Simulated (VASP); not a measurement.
Here is a VASP 6.6.1 calculation.

The input INCAR:

```
PREC = Accurate
ENCUT = 500
EDIFF = 1E-6
ISMEAR = -1
SIGMA = 0.05
LREAL = F
LASPH = T
NELM = 120
ALGO = Normal
ISIF = 2
LWAVE = F
LCHARG = F
GGA = PE
ALDAC = 0.0
AGGAC = 0.0
NBANDS = 11
GGA_COMPAT = F
```

KPOINTS

```
regular mesh
0
Gamma
  8 8 8
```

POSCAR

```
Si
1.0
    0.0000000000      2.7576691254      2.7576691254
    2.7576691254      0.0000000000      2.7576691254
    2.7576691254      2.7576691254      0.0000000000
Si
2
Direct
    0.5000000000      0.5000000000      0.5000000000
    0.7500000000      0.7500000000      0.7500000000
```

Potentials or basis: VASP PAW PBE potentials, release 64 (Si).

Command:

```bash
$ cat potpaw_PBE.64/Si/POTCAR > POTCAR
$ mpirun -np 1 vasp_std > vasp.out
```

Predict the band gap on the k mesh.

0.91 eV, indirect (least direct gap 2.64 eV).

Predict the pressure.

6.4 GPa.

A k mesh can miss the band edges.

Timing: the VASP run behind this (2 atoms in its input) took 8.3 s of wall time on one MPI rank of Intel Xeon 6975P-C. The host was shared with other jobs, which can slow a run.
